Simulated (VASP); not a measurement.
# Cs3Bi (Fm-3m) in VASP: a series of runs

Cs3Bi is run at these levels: r2SCAN; tasks: single point.

Program: VASP 6.6.1. These are calculated values, not measurements. Logs are shortened: lines on timing, memory, paths and dates and some standing lists are left out, and cuts for length are marked.

### Step 1. The cell of the first run

Symmetry: Fm-3m, No. 225, cubic system. The conventional cell has a = 9.393 Å, b = 9.393 Å, c = 9.393 Å, α = 90.00°, β = 90.00°, γ = 90.00°. Cs (site symmetry -43m) has 10 Cs at 4.07 to 4.70 Å and 4 Bi at 4.07 Å within 5.3 Å. Within 5.3 Å of Cs (site symmetry m-3m) lie 8 Cs at 4.07 Å and 6 Bi at 4.70 Å. Bi (site symmetry m-3m) has 14 Cs at 4.07 to 4.70 Å within 5.3 Å.

### Step 2. Single point, r2SCAN

POSCAR

```
Cs3Bi
1.0
    0.0000000000      4.6965940000      4.6965940000
    4.6965940000      0.0000000000      4.6965940000
    4.6965940000      4.6965940000      0.0000000000
Cs Bi
3 1
Direct
    0.2500000000      0.2500000000      0.2500000000
    0.7500000000      0.7500000000      0.7500000000
    0.5000000000      0.5000000000      0.5000000000
    0.0000000000      0.0000000000      0.0000000000
```

INCAR.step1

```
  PREC = Accurate
  ENCUT = 550
  ISMEAR = -1
  SIGMA = 0.05
  LREAL = False
  LASPH = True
  NELM = 120
  ISYM = -1
  NBANDS = 29
  GGA = PE
  ALGO = Normal
  EDIFF = 1E-5
  LWAVE = True
  LCHARG = False
  GGA_COMPAT = False
  KPAR = 1
```

INCAR.step2

```
  PREC = Accurate
  ENCUT = 550
  EDIFF = 1E-6
  ISMEAR = -1
  SIGMA = 0.05
  LREAL = False
  LASPH = True
  NELM = 120
  ALGO = Normal
  ISIF = 2
  LWAVE = False
  LCHARG = False
  METAGGA = R2SCAN
  LMIXTAU = True
  ISYM = -1
  NBANDS = 29
  ISTART = 1
  GGA_COMPAT = False
  KPAR = 1
```

KPOINTS

```
explicit points
32
Reciprocal
  0.12500000   0.12500000   0.12500000 2
  0.12500000   0.12500000   0.37500000 2
  0.12500000   0.12500000   0.62500000 2
  0.12500000   0.12500000   0.87500000 2
  0.12500000   0.37500000   0.12500000 2
  0.12500000   0.37500000   0.37500000 2
  0.12500000   0.37500000   0.62500000 2
  0.12500000   0.37500000   0.87500000 2
  0.12500000   0.62500000   0.12500000 2
  0.12500000   0.62500000   0.37500000 2
  0.12500000   0.62500000   0.62500000 2
  0.12500000   0.62500000   0.87500000 2
  0.12500000   0.87500000   0.12500000 2
  0.12500000   0.87500000   0.37500000 2
  0.12500000   0.87500000   0.62500000 2
  0.12500000   0.87500000   0.87500000 2
  0.37500000   0.12500000   0.12500000 2
  0.37500000   0.12500000   0.37500000 2
  0.37500000   0.12500000   0.62500000 2
  0.37500000   0.12500000   0.87500000 2
  0.37500000   0.37500000   0.12500000 2
  0.37500000   0.37500000   0.37500000 2
  0.37500000   0.37500000   0.62500000 2
  0.37500000   0.37500000   0.87500000 2
  0.37500000   0.62500000   0.12500000 2
  0.37500000   0.62500000   0.37500000 2
  0.37500000   0.62500000   0.62500000 2
  0.37500000   0.62500000   0.87500000 2
  0.37500000   0.87500000   0.12500000 2
  0.37500000   0.87500000   0.37500000 2
  0.37500000   0.87500000   0.62500000 2
  0.37500000   0.87500000   0.87500000 2
```

Potentials or basis: VASP PAW PBE potentials, release 64 (Cs_sv, Bi_d).

The run is started by

```console
$ cat potpaw_PBE.64/Cs_sv/POTCAR potpaw_PBE.64/Bi_d/POTCAR > POTCAR
$ cp INCAR.step1 INCAR
$ mpirun -np 4 vasp_std > vasp.out
$ cp INCAR.step2 INCAR
$ mpirun -np 4 vasp_std > vasp.out
```

OUTCAR:

```text
PREC = Accurate
   ENCUT = 550
   EDIFF = 1E-6
   ISMEAR = -1
   LREAL = False
   LASPH = True
   NELM = 120
   ISIF = 2
   METAGGA = R2SCAN
   ISYM = -1
   ISTART = 1

 ion  position               nearest neighbor table
   1  0.250  0.250  0.250-
   2  0.750  0.750  0.750-
   3  0.500  0.500  0.500-
   4  0.000  0.000  0.000-

IMPORTANT INFORMATION: All symmetrisations will be switched off!
NOSYMM: (Re-)initialisation of all symmetry stuff for point group C_1.

----------------------------------------------------------------------------------------

                                     Primitive cell

  volume of cell :     207.1949

  direct lattice vectors                    reciprocal lattice vectors
     0.000000000  4.696594000  4.696594000    -0.106460128  0.106460128  0.106460128
     4.696594000  0.000000000  4.696594000     0.106460128 -0.106460128  0.106460128
     4.696594000  4.696594000  0.000000000     0.106460128  0.106460128 -0.106460128

  length of vectors
     6.641986932  6.641986932  6.641986932     0.184394351  0.184394351  0.184394351

  position of ions in fractional coordinates (direct lattice)
     0.250000000  0.250000000  0.250000000
     0.750000000  0.750000000  0.750000000
     0.500000000  0.500000000  0.500000000
     0.000000000  0.000000000  0.000000000

  ion indices of the primitive-cell ions
   primitive index   ion index
                 1           1
                 2           2
                 3           3
                 4           4

----------------------------------------------------------------------------------------

 KPOINTS: explicit points

Read explicit list of k-points.

 Found     32 k-points:

 Following reciprocal coordinates:
            Coordinates               Weight
  0.125000  0.125000  0.125000      0.031250
  0.125000  0.125000  0.375000      0.031250
  0.125000  0.125000  0.625000      0.031250
  0.125000  0.125000  0.875000      0.031250
  0.125000  0.375000  0.125000      0.031250
  0.125000  0.375000  0.375000      0.031250
[... 16 lines left out ...]
  0.375000  0.375000  0.625000      0.031250
  0.375000  0.375000  0.875000      0.031250
 [... further k-points ...]
   k-points           NKPTS =     32   k-points in BZ     NKDIM =     32   number of bands    NBANDS=     32
   number of dos      NEDOS =    301   number of ions     NIONS =      4
   total plane-waves  NPLWV = 157464
   dimension x,y,z NGX =    54 NGY =   54 NGZ =   54
   dimension x,y,z NGXF=   108 NGYF=  108 NGZF=  108
   ions per type =               3   1
   NGX,Y,Z   is equivalent  to a cutoff of  13.52, 13.52, 13.52 a.u.
   NGXF,Y,Z  is equivalent  to a cutoff of  27.03, 27.03, 27.03 a.u.
 SYSTEM =  unknown system
   PREC   = accura    normal or accurate (medium, high low for compatibility)
   ISTART =      1    job   : 0-new  1-cont  2-samecut
   ICHARG =      0    charge: 1-file 2-atom 10-const
   ISPIN  =      1    spin polarized calculation?
   LNONCOLLINEAR =      F non collinear calculations
   LSORBIT =      F    spin-orbit coupling
   LASPH  =      T    aspherical Exc in radial PAW
   ENCUT  =  550.0 eV  40.42 Ry    6.36 a.u.  12.70 12.70 12.70*2*pi/ulx,y,z
   NELM   =    120;   NELMIN=  2; NELMDL=  0     # of ELM steps
   EDIFF  = 0.1E-05   stopping-criterion for ELM
   LREAL  =      F    real-space projection
   EDIFFG = 0.1E-04   stopping-criterion for IOM
   NSW    =      0    number of steps for IOM
   IBRION =     -1    ionic relax: 0-MD 1-quasi-New 2-CG
   NFREE  =      0    steps in history (QN), initial steepest desc. (CG)
   ISIF   =      2    stress and relaxation
   ISYM   =     -1    0-nonsym 1-usesym 2-fastsym
   POTIM  = 0.5000    time-step for ionic-motion
   TEBEG  =    0.0;   TEEND  =   0.0 temperature during run
   PSTRESS=    0.0 pullay stress
   NELECT =      42.0000    total number of electrons
   NUPDOWN=      -1.0000    fix difference up-down
   EMIN   =  10.00;   EMAX   =-10.00  energy-range for DOS
   EFERMI =   0.00;   METHOD = LEGACY
   ISMEAR =    -1;   SIGMA  =   0.05  broadening in eV -4-tet -1-fermi 0-gaus
   EFERMI_NEDOS =   21; number of points for ismear=-14 and -15
   IALGO  =     38    algorithm
   IMIX   =      4    mixing-type and parameters
     AMIX     =   0.40;   BMIX     =  1.00
     AMIX_MAG =   1.60;   BMIX_MAG =  1.00
  volume/ion in A,a.u.               =      51.80       349.56
  Fermi-wavevector in a.u.,A,eV,Ry     =   0.961682  1.817316 12.583112  0.924833
  Thomas-Fermi vector in A             =   2.091075
   LORBIT       =      0    0 simple, 1 ext, 2 COOP (PROOUT), +10 PAW based schemes
   METAGGA = R2SCAN    functional components
   LHFCALC =     F    Hartree Fock is set to
   AEXX    =    0.0000 exact exchange contribution
   IVDW    =     0    specifies the selected vdW correction
   LEPSILON=     F    determine dielectric tensor
   LRPA    =     F    only Hartree local field effects (RPA)
 non-spin polarized calculation
  energy-cutoff  :      550.00
  volume of cell :      207.19
 maximum number of plane-waves:      6089
 NGX is ok and might be reduce to    54
   NGX = 25   NGY = 25   NGZ = 25

 number of electron      41.9999998 magnetization

 Free energy of the ion-electron system (eV)
  ---------------------------------------------------
  ext. energy  EPLUGINS =         0.00000000
  ---------------------------------------------------
  free energy    TOTEN  =      -135.51228029 eV

  energy without entropy =     -135.51227953  energy(sigma->0) =     -135.51227991

 E-fermi :   2.9999     XC(G=0):  -8.1705

 val. band max:        2.3301000833   @ k =   0.1250   0.6250   0.6250
 cond. band min:       3.5827134883   @ k =   0.1250   0.1250   0.1250
 fundamental gap:      1.2526134050
 Fermi energy:         2.9999330476

 k-point     1 :       0.1250    0.1250    0.1250
  band No.  band energies     occupation
      1     -22.0142      2.00000
      2     -21.0627      2.00000
      3     -21.0297      2.00000
      4     -18.9438      2.00000
      5     -18.9435      2.00000
      6     -18.9435      2.00000
[... 24 lines left out ...]
     31       7.9888      0.00000
     32       7.9888      0.00000

 k-point     2 :       0.1250    0.1250    0.3750
  band No.  band energies     occupation
      1     -22.0087      2.00000
      2     -21.0604      2.00000
      3     -21.0389      2.00000
      4     -18.9438      2.00000
      5     -18.9435      2.00000
      6     -18.9430      2.00000
[... 24 lines left out ...]
     31       7.1952      0.00000
     32       7.4821      0.00000

 k-point     3 :       0.1250    0.1250    0.6250
  band No.  band energies     occupation
      1     -22.0055      2.00000
      2     -21.0550      2.00000
      3     -21.0484      2.00000
      4     -18.9438      2.00000
      5     -18.9435      2.00000
      6     -18.9425      2.00000
[... 24 lines left out ...]
     31       6.8685      0.00000
     32       7.0000      0.00000

 k-point     4 :       0.1250    0.1250    0.8750
  band No.  band energies     occupation
      1     -22.0110      2.00000
      2     -21.0621      2.00000
      3     -21.0344      2.00000
      4     -18.9439      2.00000
      5     -18.9435      2.00000
      6     -18.9431      2.00000
[... 24 lines left out ...]
     31       7.6526      0.00000
     32       7.7119      0.00000

 k-point     5 :       0.1250    0.3750    0.1250
  band No.  band energies     occupation
      1     -22.0087      2.00000
      2     -21.0604      2.00000
      3     -21.0389      2.00000
      4     -18.9438      2.00000
      5     -18.9435      2.00000
      6     -18.9430      2.00000
[... 584 lines left out ...]
     31       7.1813      0.00000
     32       7.7661      0.00000

 k-point    22 :       0.3750    0.3750    0.3750
  band No.  band energies     occupation
      1     -22.0074      2.00000
      2     -21.0582      2.00000
      3     -21.0429      2.00000
      4     -18.9435      2.00000
      5     -18.9435      2.00000
      6     -18.9431      2.00000
[... 24 lines left out ...]
     31       7.0542      0.00000
     32       7.0542      0.00000

 k-point    23 :       0.3750    0.3750    0.6250
  band No.  band energies     occupation
      1     -22.0041      2.00000
      2     -21.0537      2.00000
      3     -21.0514      2.00000
      4     -18.9434      2.00000
      5     -18.9432      2.00000
      6     -18.9430      2.00000
[... 24 lines left out ...]
     31       6.7607      0.00000
     32       7.5652      0.00000

 k-point    24 :       0.3750    0.3750    0.8750
  band No.  band energies     occupation
      1     -22.0032      2.00000
      2     -21.0607      2.00000
      3     -21.0456      2.00000
      4     -18.9437      2.00000
      5     -18.9434      2.00000
      6     -18.9424      2.00000
[... 24 lines left out ...]
     31       7.1086      0.00000
     32       7.9365      0.00000

 [... further k-points ...]

------------------------ aborting loop because EDIFF is reached ----------------------------------------

  FORCE on cell =-STRESS in cart. coord.  units (eV):
  Direction    XX          YY          ZZ          XY          YZ          ZX
  --------------------------------------------------------------------------------------
  -------------------------------------------------------------------------------------
  Total       -0.0575647     -0.0575638     -0.0575653     -0.0024419     -0.0024417     -0.0024407
  in kB       -0.4451307     -0.4451236     -0.4451355     -0.0188826     -0.0188808     -0.0188730
  external PRESSURE =      -0.4451299 kB  Pullay stress =       0.0000000 kB

 VOLUME and BASIS-vectors are now :
 -----------------------------------------------------------------------------
  energy-cutoff  :      550.00
  volume of cell :      207.19
      direct lattice vectors                 reciprocal lattice vectors
     0.000000000  4.696594000  4.696594000    -0.106460128  0.106460128  0.106460128
     4.696594000  0.000000000  4.696594000     0.106460128 -0.106460128  0.106460128
     4.696594000  4.696594000  0.000000000     0.106460128  0.106460128 -0.106460128

 POSITION                                       TOTAL-FORCE (eV/Angst)
 -----------------------------------------------------------------------------------
      2.34830      2.34830      2.34830        -0.000026     -0.000025     -0.000025
      7.04489      7.04489      7.04489         0.000025      0.000025      0.000026
      4.69659      4.69659      4.69659        -0.000000      0.000000      0.000000
      0.00000      0.00000      0.00000         0.000001     -0.000000     -0.000001
 -----------------------------------------------------------------------------------
    total drift:                                0.000002     -0.000000     -0.000002

  FREE ENERGIE OF THE ION-ELECTRON SYSTEM (eV)
  ---------------------------------------------------
  free  energy   TOTEN  =      -135.5122802903 eV

  energy  without entropy=     -135.5122795337  energy(sigma->0) =     -135.51227991
```

Wall time 3.6 min (4 MPI ranks of Intel Xeon Platinum 8488C (Sapphire Rapids), shared host); peak memory 0.27 GiB.

What came out:

* Free energy: -135.5123 eV
* Pressure: 0.0 GPa
* Band gap on the k mesh: 1.25 eV (least direct gap 1.58 eV)

Caveat: the PAW data sets were made with another functional, which shifts forces and pressure a little; spin-orbit coupling is left out, which moves the levels of the heavy elements; a shifted mesh leaves out Γ, where band edges can lie.

### Step 3. Single point, r2SCAN

POSCAR is that of step 2.

INCAR.step1

```
  PREC = Accurate
  ENCUT = 520
  ISMEAR = -1
  SIGMA = 0.05
  LREAL = False
  LASPH = True
  NELM = 60
  ISYM = 0
  NBANDS = 29
  GGA = PE
  ALGO = Normal
  EDIFF = 1E-4
  LWAVE = True
  LCHARG = False
```

INCAR.step2

```
  PREC = Accurate
  ENCUT = 520
  EDIFF = 1E-7
  ISMEAR = -1
  SIGMA = 0.05
  LREAL = False
  LASPH = True
  NELM = 60
  ALGO = Normal
  ISIF = 2
  LWAVE = False
  LCHARG = False
  METAGGA = R2SCAN
  LMIXTAU = True
  ISYM = 0
  NBANDS = 29
  ISTART = 1
```

KPOINTS

```
Automatic mesh
0
Gamma
  4 4 4
  0.5 0.5 0.5
```

Potentials or basis: VASP PAW PBE potentials, release 64 (Cs_sv, Bi_d).

The run is started by

```console
$ cat potpaw_PBE.64/Cs_sv/POTCAR potpaw_PBE.64/Bi_d/POTCAR > POTCAR
$ cp INCAR.step1 INCAR
$ mpirun -np 1 vasp_std > vasp.out
$ cp INCAR.step2 INCAR
$ mpirun -np 1 vasp_std > vasp.out
```

Wall time 71 min (1 thread of Oxide Virtual Turin-like, shared host); peak memory 0.8 GiB.

The run converged. Its results:

```yaml
Free_energy: -135.5127 eV
Pressure: -0.1 GPa
Band_gap_on_the_k_mesh: 1.25 eV (least direct gap 1.58 eV)
```

Levels at points of the mesh, in eV from the valence-band top:
```csv
k point,band 18,band 19,band 20,band 21,band 22,band 23,band 24,band 25
"(0.12, 0.12, 0.12)",-8.99,-0.48,-0.33,-0.33,1.25,1.68,1.68,3.22
```

Caveat: the PAW data sets were made with another functional, which shifts forces and pressure a little; spin-orbit coupling is left out, which moves the levels of the heavy elements; a shifted mesh leaves out Γ, where band edges can lie. A k mesh can miss the band edges.
